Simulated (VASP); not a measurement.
Wanted: the native input for a VASP 6.6.1 run.

- Task: single point
- Functional: PBE
- Potentials or basis: VASP PAW PBE potentials, release 64 (Bi_d, F)
- Cutoff: 520 eV
- k mesh: 4 × 4 × 4
- Occupations: gaussian, width 0.1 eV
- Spin: no spin polarisation
- Dipole correction: no
- Further INCAR settings: ALGO = Normal; EDIFF = 1e-06; NBANDS = 26

The structure of BiF3 lies in POSCAR:

```
BiF3
1.0
    0.0000000000      2.8926500000      2.8926500000
    2.8926500000      0.0000000000      2.8926500000
    2.8926500000      2.8926500000      0.0000000000
Bi F
1 3
Direct
    0.0000000000      0.0000000000      0.0000000000
    0.5000000000      0.5000000000      0.5000000000
    0.2500000000      0.2500000000      0.2500000000
    0.7500000000      0.7500000000      0.7500000000
```

The input as run:

INCAR

```
SYSTEM = BiF3
PREC = Accurate
ENCUT = 520
EDIFF = 1E-6
ISMEAR = 0
SIGMA = 0.1
LREAL = .FALSE.
LASPH = .TRUE.
NELM = 80
ALGO = Normal
ISIF = 2
LWAVE = .FALSE.
LCHARG = .TRUE.
GGA = PE
LELF = .TRUE.
LVHAR = .TRUE.
NBANDS = 26
```

KPOINTS

```
regular mesh
0
G
  4 4 4
  0 0 0
```

Potentials or basis: VASP PAW PBE potentials, release 64 (Bi_d, F).

Run with:

```sh
$ cat potpaw_PBE.64/Bi_d/POTCAR potpaw_PBE.64/F/POTCAR > POTCAR
$ mpirun -np 1 vasp_std > vasp.out
```

It gave:

```
Pressure               : -0.2 GPa
Band gap on the k mesh : 4.03 eV, indirect (least direct gap 4.19 eV)
```

Caveat: the k mesh is coarse (spacing up to 0.47 Å⁻¹), so the values aren't converged; spin-orbit coupling is left out, which as a rule narrows the gap of such compounds by several tenths of an eV.

Wall time 12 s on 1 thread of Intel(R) Xeon(R) Platinum 8488C (Sapphire Rapids), on a shared host, peak memory 0.16 GiB.
